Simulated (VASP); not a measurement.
TiO:

```
Ti O
1.0
     3.04761    0.00892   -0.03396
    -1.51608    2.66409   -0.00673
    -0.03628   -0.02925    3.16811
Ti O
1 1
Direct
  0.66667 0.33333 0.00000
  0.00000 0.00000 0.50000
```

The cell isn't the ideal one: cell strained at random at fixed volume.

| Item | Value |
| --- | --- |
| Program | VASP 6.6.1 |
| Task | relaxation of cell and atoms |
| Functional | PBE |
| Dispersion | ULG |
| Potentials or basis | VASP PAW PBE potentials, release 64 (Ti_sv, O) |
| Cutoff | 600 eV |
| k mesh | 10 × 10 × 8 |
| Occupations | fermi-dirac, width 0.1 eV |
| Spin | no spin polarisation |
| Hubbard terms | Ti d U = 5.3 eV, J = 1.0 eV |

At the start: pressure -30.0 GPa; volume 12.88 Å³/atom.

How do energy, volume and symmetry change on relaxing?

Over 9 steps the energy falls by 313.5 meV/atom and the volume is 10.27 Å³/atom (-20.2 %); space group P-6m2 (No. 187, to 0.05 Å).

The path:
| step | energy change (eV) | largest force (eV/Å) | pressure (GPa) | volume (Å³) |
| --- | --- | --- | --- | --- |
| 1 | 0.0000 | 0.0408 | -30.04 | 25.76 |
| 2 | -0.2727 | 0.0614 | 44.48 | 17.75 |
| 3 | -0.6213 | 0.0197 | -0.72 | 20.63 |
| 4 | -0.6216 | 0.0211 | 0.15 | 20.53 |
| 5 | -0.6212 | 0.0224 | 1.33 | 20.43 |
| 6 | -0.6265 | 0.0065 | 1.39 | 20.42 |
| 7 | -0.6265 | 0.0068 | 1.41 | 20.42 |
| 8 | -0.6266 | 0.0017 | -1.13 | 20.67 |
| 9 | -0.6271 | 0.0040 | -0.02 | 20.55 |

Final structure:
```
CELL_PARAMETERS angstrom
2.87316 0.00005 0.00112
-1.43654 2.48765 -0.00004
-0.00176 -0.00163 2.87505
ATOMIC_POSITIONS crystal
Ti 0.66676 0.33335 0.00001
O 0.99991 0.99999 0.49999
```

Caveat: atom-pairwise D2, TS and ULG terms overbind metals; U without spin polarisation on a metal has little footing; pairwise dispersion overbinds metals, which lowers pressure and volume.

Timing: the VASP run behind this (2 atoms in its input) took 18 min of wall time on one MPI rank of Intel Xeon Platinum 8488C (Sapphire Rapids). The command was `mpirun -np 1 vasp_std > vasp.out`. The host was shared with other jobs.
